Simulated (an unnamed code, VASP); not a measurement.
# SnTe in two plane-wave programs, part 2 of 2

Aim: how closely do two programs agree when they are given the same cell, functional and k mesh?  The cell is taken from a series of runs on this material, whose earlier steps may have relaxed or scaled it; both programs get it as it stands.

VASP 6.6.1 and the unnamed code.

So far. Step 5 (unnamed code: single point, PBEsol): The run ends at a pressure of -0.91 GPa, with forces up to 0.39 eV/Å.

## 6. VASP: single point, PBEsol

Level of this step: PBEsol; plane waves and PAW (Sn_d, Te) (VASP).

The same cell, functional, mesh and smearing now go to VASP, with its own data sets and cutoff.

The input, INCAR:

```
SYSTEM = SnTe
PREC = Accurate
ENCUT = 500
EDIFF = 1E-06
NELM = 120
ISMEAR = 1
SIGMA = 0.2
LREAL = .FALSE.
ALGO = Normal
GGA = PS
NBANDS = 26
LORBIT = 11
LWAVE = .FALSE.
LCHARG = .FALSE.
ISIF = 2
LASPH = .TRUE.
GGA_COMPAT = .FALSE.
KPAR = 2
```

The input, POSCAR:

```
SnTe
1.0
    0.0000000000     -3.5416960247     -3.5416960247
    0.0000000000      3.5416960247     -3.5416960247
    7.0833920494      0.0000000000      0.0000000000
Sn Te
2 2
Direct
    0.5346497717      0.4710532988      0.5000000000
    0.9653502283      0.0289467012      0.0000000000
    0.0919322842      0.5768009780      0.2500000000
    0.4080677158      0.9231990220      0.7500000000
```

The input, KPOINTS:

```
Automatic mesh
0
Gamma
8 8 6
0 0 0
```

Potentials, in the order of the species: Sn_d and Te (PBE family, release 64).

Started as:

```sh
mpirun -np 2 vasp_std
```

Numbers of over 12 decimals in the logs are rounded to 6 here.

The program printed:

```text
[banner, memory and clock lines left out]
running    2 mpi-ranks, on    1 nodes
[...]
[... a notice as in an earlier step ...]

 LDA part: xc-table for (Slater+PW92), standard interpolation
 POSCAR, INCAR and KPOINTS ok, starting setup
[...]
entering main loop
       N       E                     dE             d eps       ncg     rms          rms(c)
DAV:   1     0.308432906404E+03    0.30843E+03   -0.17507E+04  7072   0.163E+03
DAV:   2     0.241433153854E+02   -0.28429E+03   -0.27939E+03  7244   0.378E+02
DAV:   3    -0.137547630386E+02   -0.37898E+02   -0.37187E+02  8854   0.143E+02
DAV:   4    -0.154617071559E+02   -0.17069E+01   -0.17024E+01  7974   0.312E+01
[...]
DAV:  12    -0.152180402311E+02   -0.13391E-04   -0.73734E-05  8208   0.410E-02    0.121E-02
DAV:  13    -0.152180419173E+02   -0.16863E-05   -0.67003E-06  6652   0.140E-02    0.629E-03
DAV:  14    -0.152180423560E+02   -0.43870E-06   -0.78876E-07  5272   0.548E-03
   1 F= -.15218042E+02 E0= -.15219148E+02  d E =0.331812E-02
```

Hardware: 2 MPI ranks of Intel Xeon Platinum 8375C at 2.90GHz (Ice Lake), shared host.

OUTCAR, selected parts (step 6):

```text
  Total       -0.3907037     -1.5613062     -1.0465122      0.0000000      0.2095905      0.0000000
  in kB       -3.5226077    -14.0768284     -9.4354159      0.0000000      1.8896799      0.0000000
  external PRESSURE =      -9.0116173 kB  Pullay stress =       0.0000000 kB

 POSITION                                       TOTAL-FORCE (eV/Angst)
 -----------------------------------------------------------------------------------
      3.54170     -0.22524     -3.56189         0.116034     -0.260117     -0.032006
      0.00000     -3.31646     -3.52150         0.116034      0.260117      0.032006
      1.77085      1.71726     -2.36845        -0.116034      0.061577      0.372281
      5.31254      1.82444     -4.71494        -0.116034     -0.061577     -0.372281
 -----------------------------------------------------------------------------------
    total drift:                                0.000057      0.000000      0.000000

  FREE ENERGIE OF THE ION-ELECTRON SYSTEM (eV)
  ---------------------------------------------------
  free  energy   TOTEN  =       -15.2180423560 eV

  energy  without entropy=      -15.2213604771  energy(sigma->0) =      -15.21914840

[... 2 parts as in an earlier step ...]

[... 1 further part left out ...]
[key lines of the parts left out:]
E-fermi :   3.4762
```

The gap is read on the k-mesh alone, so it is an upper bound where the band edges lie off the mesh. The gap is under twice the smearing width, so the edge states are partly filled and the run can't tell a small gap from a semimetal. Methfessel-Paxton smearing is not meant for a cell with a gap.

## 7. Differences

Compared:

```csv
quantity,unnamed code,VASP,difference
pressure (GPa),-0.91,-0.90,-0.01
```

Forces (eV/Å; atoms numbered as in POSCAR):

```csv
atom,"unnamed code x, y, z","VASP x, y, z"
Sn1,"0.115, -0.247, -0.030","0.116, -0.260, -0.032"
Sn2,"0.115, 0.247, 0.030","0.116, 0.260, 0.032"
Te3,"-0.115, 0.060, 0.367","-0.116, 0.062, 0.372"
Te4,"-0.115, -0.060, -0.367","-0.116, -0.062, -0.372"
```

The forces differ by 6.0 meV/Å r.m.s., which is 3.0 % of the r.m.s. force of 0.20 eV/Å (both taken over all components).

## 8. The unnamed code: single point, PBEsol

With cell and atoms fixed, the geometry can't cause a difference; cores, projectors, grids and the points listed under the comparison can.

The cell is taken from a series of runs on this material, whose earlier steps may have relaxed or scaled it; both programs get it as it stands.

The input, input.yaml:

```yaml
crystal:
  lattice:
    - [0.0, 0.0, -7.0833920494]
    - [7.0833920494, 0.0, 0.0]
    - [3.5416960247, -7.0833920494, -3.5416960247]
  atoms:
    - { symbol: Sn, position: [0.75, 0.25, 0.5] }
    - { symbol: Sn, position: [0.25, 0.75, 0.5] }
    - { symbol: Sn, position: [0.5, 0.5, 0.0] }
    - { symbol: Sn, position: [0.0, 0.0, 0.0] }
    - { symbol: Te, position: [0.375, 0.375, 0.75] }
    - { symbol: Te, position: [0.875, 0.875, 0.75] }
    - { symbol: Te, position: [0.125, 0.625, 0.25] }
    - { symbol: Te, position: [0.625, 0.125, 0.25] }
kpoints:
  mp_grid: { grid: [6, 6, 6] }
hamiltonian:
  xc: pbesol
  pseudopotentials: { kind: paw, paw: { folder: soft_1 }, xc_functional: pbe }
scf:
  occupations: { method: methfessel_paxton, width: 0.2 }
output:
  forces: true
  stress: true
  eigenvalues: true
```

Started as:

```sh
dft run input.yaml --threads 4 --pin off --max-ram 10240MiB --backend cpu --events-out ev --progress --plain --runs-dir out
```

The program printed:

```text
[...]
Crystal: 8 atoms, lattice volume = 355.405 Å³
Basis set: ecut = 420 eV, 7019 PW (Γ), exchange–correlation on 96×96×120 points (8 copies of the dense FFT grid, shifted against one another)
Bands: 72, of which v1, the nominal top of the filled ones, is band 60 counted from 1 (59 counted from 0)
Symmetry: 32 space group operations
[...]
k-point 0: bands = [... 56 lower, 3.4143, 4.7478, 5.4387, 5.5864, 5.5864, 6.4329, 6.4330, 6.4330, ... 8 higher]
  k-point 1: bands = [... 56 lower, 3.6488, 4.7489, 5.3547, 5.3547, 5.4862, 6.2723, 6.2773, 6.2773, ... 8 higher]
  k-point 2: bands = [... 56 lower, 4.1413, 4.7281, 4.9424, 4.9424, 5.5823, 5.6711, 5.6711, 5.9596, ... 8 higher]
  k-point 29: bands = [... 56 lower, 3.7898, 3.7898, 4.3345, 4.3345, 7.2329, 7.2329, 7.2384, 7.2384, ... 8 higher]
[key lines of the parts left out:]
SCF converged after 10 iterations
Free energy (F): -51405.175562 eV
Fermi energy:    5.501900 eV
P = ⅓ Tr σ = -0.0048 GPa (-0.048 kbar)
```

Elapsed: 8 s, on 4 threads of Intel Xeon 6975P-C (Granite Rapids), shared host; peak memory 1.1 GiB.

The run ends at a pressure of 0.00 GPa.

## 9. VASP: single point, PBEsol

The same cell, functional, mesh and smearing now go to VASP, with its own data sets and cutoff.

INCAR: that of step 6 with these lines changed.

```diff
@@ -10,3 +10,3 @@
 GGA = PS
-NBANDS = 26
+NBANDS = 49
 LORBIT = 11
```

The input, POSCAR:

```
SnTe
1.0
    0.0000000000      0.0000000000     -7.0833920494
    7.0833920494      0.0000000000      0.0000000000
    3.5416960247     -7.0833920494     -3.5416960247
Sn Te
4 4
Direct
    0.7500000000      0.2500000000      0.5000000000
    0.2500000000      0.7500000000      0.5000000000
    0.5000000000      0.5000000000      0.0000000000
    0.0000000000      0.0000000000      0.0000000000
    0.3750000000      0.3750000000      0.7500000000
    0.8750000000      0.8750000000      0.7500000000
    0.1250000000      0.6250000000      0.2500000000
    0.6250000000      0.1250000000      0.2500000000
```

The input, KPOINTS:

```
Automatic mesh
0
Gamma
6 6 6
0 0 0
```

Started as:

```sh
mpirun -np 2 vasp_std
```

The program printed:

```text
[banner, memory and clock lines left out]
running    2 mpi-ranks, on    1 nodes
[...]
[... a notice as in an earlier step ...]

 LDA part: xc-table for (Slater+PW92), standard interpolation
 POSCAR, INCAR and KPOINTS ok, starting setup
[...]
entering main loop
       N       E                     dE             d eps       ncg     rms          rms(c)
DAV:   1     0.724225093319E+03    0.72423E+03   -0.34519E+04  2956   0.167E+03
DAV:   2     0.810546472627E+02   -0.64317E+03   -0.62497E+03  3012   0.437E+02
DAV:   3    -0.234198873458E+02   -0.10447E+03   -0.99437E+02  3525   0.174E+02
DAV:   4    -0.306967095328E+02   -0.72768E+01   -0.71055E+01  3384   0.443E+01
[...]
DAV:  13    -0.305007303782E+02   -0.32048E-05   -0.71354E-06  2943   0.105E-02    0.206E-02
DAV:  14    -0.305007336944E+02   -0.33163E-05   -0.62406E-06  2899   0.814E-03    0.179E-02
DAV:  15    -0.305007333509E+02    0.34350E-06   -0.77988E-07  2041   0.388E-03
   1 F= -.30500733E+02 E0= -.30503352E+02  d E =0.785603E-02
```

From OUTCAR (step 9):

```text
  Total       -0.0170890     -0.0004489     -0.0170890      0.0000000      0.0000000      0.0000000
  in kB       -0.0770376     -0.0020236     -0.0770376      0.0000000      0.0000000      0.0000000
  external PRESSURE =      -0.0520329 kB  Pullay stress =       0.0000000 kB

 POSITION                                       TOTAL-FORCE (eV/Angst)
 -----------------------------------------------------------------------------------
      3.54170     -3.54170     -7.08339        -0.000000      0.000000     -0.000000
      7.08339     -3.54170     -3.54170        -0.000000     -0.000000     -0.000000
      3.54170      0.00000     -3.54170        -0.000000     -0.000000     -0.000000
      0.00000      0.00000      0.00000        -0.000000     -0.000000     -0.000000
      5.31254     -5.31254     -5.31254         0.000000      0.000000     -0.000000
      8.85424     -5.31254     -8.85424         0.000000      0.000000     -0.000000
      5.31254     -1.77085     -1.77085         0.000000      0.000000      0.000000
      1.77085     -1.77085     -5.31254        -0.000000      0.000000      0.000000
 -----------------------------------------------------------------------------------
    total drift:                                0.000007      0.000005     -0.000007

  FREE ENERGIE OF THE ION-ELECTRON SYSTEM (eV)
  ---------------------------------------------------
  free  energy   TOTEN  =       -30.5007333509 eV

  energy  without entropy=      -30.5085893800  energy(sigma->0) =      -30.50335203

[... 3 further parts left out ...]
[key lines of the parts left out:]
E-fermi :   3.5688
```

The run ends at a pressure of -0.01 GPa.

## 10. Differences

What differs besides the data sets and the points named for the pairs above, as far as they apply: the data sets differ in valence electrons: 120 a cell in the unnamed code, 80 in VASP; the data sets hold 120 valence electrons in the unnamed code (PAW soft_1 files) and 80 in VASP. Total energies have different zeros and are not compared.

Both answers:

```csv
quantity,unnamed code,VASP,difference
pressure (GPa),0.00,-0.01,0.00
```

## 11. Summary of results

```json
{"r.m.s. force difference (single point, PBEsol)": "6.0 meV/Å", "difference in pressure (single point, PBEsol)": "3.7e-4 GPa"}
```

**Reading.** The r.m.s. force difference is 6.0 meV/Å (single point, PBEsol), within the 12 meV/Å picked in this series as the mark of a large difference. 3 further runs on this material are not shown. How closely two codes agree says nothing of how well the functional describes the real material.

[Lines on the potential files, build, host, timing and source positions are cut from VASP's logs without a mark.]

[Logs are printed without paths, hosts, clocks, repeated set-up lines and the standing remarks that a program may print on its own settings, such as how far it seeks lower states.]

[Hosts, paths, dates, database ids (printed as entryN), source tags and the programs' standing remarks are cut or masked in the printed files.]
